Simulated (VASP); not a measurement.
# BaPtO3 (Pm-3m) in VASP: notebook

Runs on BaPtO3. Level: PBEsol. Tasks: single point.

All numbers are computed with VASP 6.6.1; they aren't measurements. Logs are shortened: lines on timing, memory, paths and dates and some standing lists are left out, and cuts for length are marked.

## (1) The cell of the first run

It takes space group Pm-3m (No. 221, cubic). The conventional cell has a = 4.058 Å, b = 4.058 Å, c = 4.058 Å, α = 90.00°, β = 90.00°, γ = 90.00°. Ba (site symmetry m-3m) has 12 O at 2.87 Å and 8 Pt at 3.51 Å within 3.8 Å. Within 2.7 Å of Pt (site symmetry m-3m) lie 6 O at 2.03 Å. Within 2.7 Å of O (site symmetry 4/mmm) lie 2 Pt at 2.03 Å.

## (2) Single point, PBEsol

File INCAR:

```
  ALGO = Normal
  EDIFF = 1E-6
  ENCUT = 600
  GGA = PS
  GGA_COMPAT = False
  ISIF = 2
  ISMEAR = -1
  LASPH = True
  LCHARG = True
  LELF = True
  LREAL = False
  LVHAR = True
  LWAVE = False
  NBANDS = 27
  NELM = 120
  PREC = Accurate
  SIGMA = 0.1
```

File KPOINTS:

```
k-points
0
Gamma
  5 5 5
```

File POSCAR:

```
BaPtO3
1.0
    4.0576314426      0.0000000000      0.0000000000
    0.0000000000      4.0576314426      0.0000000000
    0.0000000000      0.0000000000      4.0576314426
Ba Pt O
1 1 3
Direct
    0.0000000000      0.0000000000      0.0000000000
    0.5000000000      0.5000000000      0.5000000000
    0.5000000000      0.5000000000      0.0000000000
    0.5000000000      0.0000000000      0.5000000000
    0.0000000000      0.5000000000      0.5000000000
```

Potentials or basis: VASP PAW PBE potentials, release 64 (Ba_sv, Pt, O).

On the command line:

```
> cat potpaw_PBE.64/Ba_sv/POTCAR potpaw_PBE.64/Pt/POTCAR potpaw_PBE.64/O/POTCAR > POTCAR
> mpirun -np 1 vasp_std > vasp.out
```

OUTCAR:

```text
EDIFF = 1E-6
   ENCUT = 600
   GGA = PS
   ISIF = 2
   ISMEAR = -1
   LASPH = True
   LREAL = False
   NELM = 120
   PREC = Accurate

 ion  position               nearest neighbor table
   1  0.000  0.000  0.000-   3 2.87   4 2.87   5 2.87   4 2.87   5 2.87   3 2.87   5 2.87   5 2.87
                             3 2.87   4 2.87   4 2.87   3 2.87   2 3.51   2 3.51   2 3.51   2 3.51
   2  0.500  0.500  0.500-   3 2.03   4 2.03   5 2.03   3 2.03   4 2.03   5 2.03   1 3.51   1 3.51
                             1 3.51   1 3.51   1 3.51   1 3.51   1 3.51   1 3.51
   3  0.500  0.500  0.000-   2 2.03   2 2.03   1 2.87   1 2.87   1 2.87   1 2.87
   4  0.500  0.000  0.500-   2 2.03   2 2.03   1 2.87   1 2.87   1 2.87   1 2.87
   5  0.000  0.500  0.500-   2 2.03   2 2.03   1 2.87   1 2.87   1 2.87   1 2.87

  LATTYP: Found a simple cubic cell.
 ALAT       =     4.0576314426

  Lattice vectors:

 A1 = (   4.0576314426,   0.0000000000,   0.0000000000)
 A2 = (   0.0000000000,   4.0576314426,   0.0000000000)
 A3 = (   0.0000000000,   0.0000000000,   4.0576314426)

Analysis of symmetry for initial positions (statically):
=====================================================================
 Subroutine PRICEL returns:
 Original cell was already a primitive cell.

 Routine SETGRP: Setting up the symmetry group for a
 simple cubic supercell.

 Subroutine GETGRP returns: Found 48 space group operations
 (whereof 48 operations were pure point group operations)
 out of a pool of 48 trial point group operations.

The static configuration has the point symmetry O_h .

Analysis of symmetry for dynamics (positions and initial velocities):
=====================================================================
 Subroutine PRICEL returns:
 Original cell was already a primitive cell.

 Routine SETGRP: Setting up the symmetry group for a
 simple cubic supercell.

 Subroutine GETGRP returns: Found 48 space group operations
 (whereof 48 operations were pure point group operations)
 out of a pool of 48 trial point group operations.

The dynamic configuration has the point symmetry O_h .

 Subroutine INISYM returns: Found 48 space group operations
 (whereof 48 operations are pure point group operations),
 and found     1 'primitive' translations

----------------------------------------------------------------------------------------

[... 75 lines left out ...]
   ISTART =      0    job   : 0-new  1-cont  2-samecut
   ICHARG =      2    charge: 1-file 2-atom 10-const
   ISPIN  =      1    spin polarized calculation?
   LNONCOLLINEAR =      F non collinear calculations
   LSORBIT =      F    spin-orbit coupling
   LASPH  =      T    aspherical Exc in radial PAW
   ENCUT  =  600.0 eV  44.10 Ry    6.64 a.u.   8.10  8.10  8.10*2*pi/ulx,y,z
   NELM   =    120;   NELMIN=  2; NELMDL= -5     # of ELM steps
   EDIFF  = 0.1E-05   stopping-criterion for ELM
   LREAL  =      F    real-space projection
[... 7 lines left out ...]
   TEBEG  =    0.0;   TEEND  =   0.0 temperature during run
   PSTRESS=    0.0 pullay stress
   NELECT =      38.0000    total number of electrons
   NUPDOWN=      -1.0000    fix difference up-down
   EMIN   =  10.00;   EMAX   =-10.00  energy-range for DOS
   EFERMI =   0.00;   METHOD = LEGACY
   ISMEAR =    -1;   SIGMA  =   0.10  broadening in eV -4-tet -1-fermi 0-gaus
   EFERMI_NEDOS =   21; number of points for ismear=-14 and -15
   IALGO  =     38    algorithm
   IMIX   =      4    mixing-type and parameters
     AMIX     =   0.40;   BMIX     =  1.00
     AMIX_MAG =   1.60;   BMIX_MAG =  1.00
  volume/ion in A,a.u.               =      13.36        90.17
  Fermi-wavevector in a.u.,A,eV,Ry     =   1.356428  2.563277 25.033320  1.839897
  Thomas-Fermi vector in A             =   2.483432
   LORBIT       =      0    0 simple, 1 ext, 2 COOP (PROOUT), +10 PAW based schemes
   GGA     = PS    functional components
   LHFCALC =     F    Hartree Fock is set to
   AEXX    =    0.0000 exact exchange contribution
   IVDW    =     0    specifies the selected vdW correction
   LEPSILON=     F    determine dielectric tensor
   LRPA    =     F    only Hartree local field effects (RPA)
 non-spin polarized calculation
  energy-cutoff  :      600.00
  volume of cell :       66.81
 maximum number of plane-waves:      2257
   NGX = 17   NGY = 17   NGZ = 17

 number of electron      38.0000015 magnetization

 Free energy of the ion-electron system (eV)
  ---------------------------------------------------
  ext. energy  EPLUGINS =         0.00000000
  ---------------------------------------------------
  free energy    TOTEN  =       -31.76705871 eV

  energy without entropy =      -31.61686781  energy(sigma->0) =      -31.69196326

 E-fermi :   4.7646     XC(G=0): -11.6080

 val. band max:        4.7578494361   @ k =   0.4000   0.4000   0.2000
 cond. band min:       4.7837085822   @ k =   0.4000   0.4000   0.0000
 fundamental gap:      0.0258591461
 Fermi energy:         4.7645577132

 k-point     1 :       0.0000    0.0000    0.0000
  band No.  band energies     occupation
      1     -20.9777      2.00000
      2     -13.7291      2.00000
      3     -12.9417      2.00000
      4     -12.9417      2.00000
      5      -6.1563      2.00000
      6      -6.1563      2.00000
[... 289 lines left out ...]
     26      13.4151      0.00000
     27      15.6985      0.00000

------------------------ aborting loop because EDIFF is reached ----------------------------------------

  FORCE on cell =-STRESS in cart. coord.  units (eV):
  Direction    XX          YY          ZZ          XY          YZ          ZX
  --------------------------------------------------------------------------------------
  -------------------------------------------------------------------------------------
  Total        0.8119271      0.8119271      0.8119271      0.0000000     -0.0000000      0.0000000
  in kB       19.4719662     19.4719662     19.4719662      0.0000000     -0.0000000      0.0000000
  external PRESSURE =      19.4719662 kB  Pullay stress =       0.0000000 kB

 VOLUME and BASIS-vectors are now :
 -----------------------------------------------------------------------------
  energy-cutoff  :      600.00
  volume of cell :       66.81
      direct lattice vectors                 reciprocal lattice vectors
     4.057631443  0.000000000  0.000000000     0.246449194  0.000000000  0.000000000
     0.000000000  4.057631443  0.000000000     0.000000000  0.246449194  0.000000000
     0.000000000  0.000000000  4.057631443     0.000000000  0.000000000  0.246449194

 POSITION                                       TOTAL-FORCE (eV/Angst)
 -----------------------------------------------------------------------------------
      0.00000      0.00000      0.00000         0.000000      0.000000      0.000000
      2.02882      2.02882      2.02882         0.000000      0.000000      0.000000
      2.02882      2.02882      0.00000         0.000000      0.000000      0.000000
      2.02882      0.00000      2.02882         0.000000      0.000000      0.000000
      0.00000      2.02882      2.02882         0.000000      0.000000      0.000000
 -----------------------------------------------------------------------------------
    total drift:                                0.000000     -0.000000     -0.000000

  FREE ENERGIE OF THE ION-ELECTRON SYSTEM (eV)
  ---------------------------------------------------
  free  energy   TOTEN  =       -31.7670587064 eV

  energy  without entropy=      -31.6168678092  energy(sigma->0) =      -31.69196326
```

OSZICAR:

```text
N       E                     dE             d eps       ncg     rms          rms(c)
DAV:   1     0.252499557392E+03    0.25250E+03   -0.22588E+04   540   0.154E+03
DAV:   2    -0.236888910355E+02   -0.27619E+03   -0.26781E+03   641   0.311E+02
DAV:   3    -0.390399053578E+02   -0.15351E+02   -0.15194E+02   668   0.741E+01
DAV:   4    -0.393069473960E+02   -0.26704E+00   -0.26660E+00   693   0.885E+00
DAV:   5    -0.393112288267E+02   -0.42814E-02   -0.42807E-02   653   0.926E-01    0.329E+01
DAV:   6    -0.328945867836E+02    0.64166E+01   -0.32799E+01   604   0.424E+01    0.226E+01
DAV:   7    -0.319073344024E+02    0.98725E+00   -0.56243E+00   599   0.196E+01    0.121E+01
DAV:   8    -0.318111777514E+02    0.96157E-01   -0.81951E-01   675   0.775E+00    0.368E+00
DAV:   9    -0.317785961345E+02    0.32582E-01   -0.45269E-02   651   0.186E+00    0.124E+00
DAV:  10    -0.317672688146E+02    0.11327E-01   -0.24604E-02   681   0.124E+00    0.177E-01
DAV:  11    -0.317670758302E+02    0.19298E-03   -0.24248E-03   761   0.309E-01    0.484E-02
DAV:  12    -0.317670591826E+02    0.16648E-04   -0.21407E-04   677   0.103E-01    0.206E-02
DAV:  13    -0.317670587064E+02    0.47620E-06   -0.66829E-06   642   0.154E-02
   1 F= -.31767059E+02 E0= -.31691963E+02  d E =-.150191E+00
```

Wall time 17 s (1 thread of Intel Xeon (Emerald Rapids), shared host); peak memory 0.19 GiB.

What came out:

- Free energy: -31.7671 eV
- Pressure: 1.9 GPa
- Band gap on the k mesh: zero (bands 19 and 20 overlap by 1.46 eV)

Levels at points of the mesh, in eV from the Fermi level:
| k point | band 15 | band 16 | band 17 | band 18 | band 19 | band 20 | band 21 | band 22 | band 23 | band 24 |
| --- | --- | --- | --- | --- | --- | --- | --- | --- | --- | --- |
| (0.00, 0.00, 0.00) | -2.21 | -2.21 | -1.58 | -1.58 | -1.58 | -1.14 | -1.14 | 3.99 | 3.99 | 4.42 |

Caveat: the PAW data sets were made with another functional, which shifts forces and pressure a little; spin-orbit coupling is left out, which moves the levels of the heavy elements.

## (3) Single point, PBEsol

This run uses another cell than the first one, of 13.61 Å³/atom.

File INCAR:

```
PREC = Accurate
ENCUT = 600
EDIFF = 1E-6
ISMEAR = -1
SIGMA = 0.1
LREAL = False
LASPH = True
NELM = 120
ALGO = Normal
ISIF = 2
LWAVE = False
LCHARG = True
GGA = PS
LELF = True
LVHAR = True
NBANDS = 27
GGA_COMPAT = False
```

File KPOINTS:

```
Automatic mesh
0
Gamma
  5 5 5
```

POSCAR: that of step 2 with these lines changed.

```diff
@@ -2,5 +2,5 @@
 1.0
-    4.0576314426      0.0000000000      0.0000000000
-    0.0000000000      4.0576314426      0.0000000000
-    0.0000000000      0.0000000000      4.0576314426
+    4.0822730957      0.0000000000      0.0000000000
+    0.0000000000      4.0822730957      0.0000000000
+    0.0000000000      0.0000000000      4.0822730957
 Ba Pt O
```

Potentials or basis: VASP PAW PBE potentials, release 64 (Ba_sv, Pt, O).

On the command line:

```
> cat potpaw_PBE.64/Ba_sv/POTCAR potpaw_PBE.64/Pt/POTCAR potpaw_PBE.64/O/POTCAR > POTCAR
> mpirun -np 1 vasp_std > vasp.out
```

Run time: 34 s. Hardware: 1 thread of Intel Xeon 8481C, shared host; peak memory 0.21 GiB.

The run converged. Its results:

* Free energy: -31.7730 eV
* Pressure: -0.9 GPa
* Band gap on the k mesh: zero (bands 19 and 20 overlap by 1.47 eV)

Levels at points of the mesh, in eV from the Fermi level:
| k point | band 17 | band 18 | band 19 | band 20 | band 21 | band 22 | band 23 | band 24 |
| --- | --- | --- | --- | --- | --- | --- | --- | --- |
| (0.00, 0.00, 0.00) | -1.53 | -1.53 | -1.53 | -1.15 | -1.15 | 4.03 | 4.03 | 4.27 |

Caveat: the PAW data sets were made with another functional, which shifts forces and pressure a little; spin-orbit coupling is left out, which moves the levels of the heavy elements.

The gap in the log of VASP goes by the Fermi energy; the results here count the filled bands.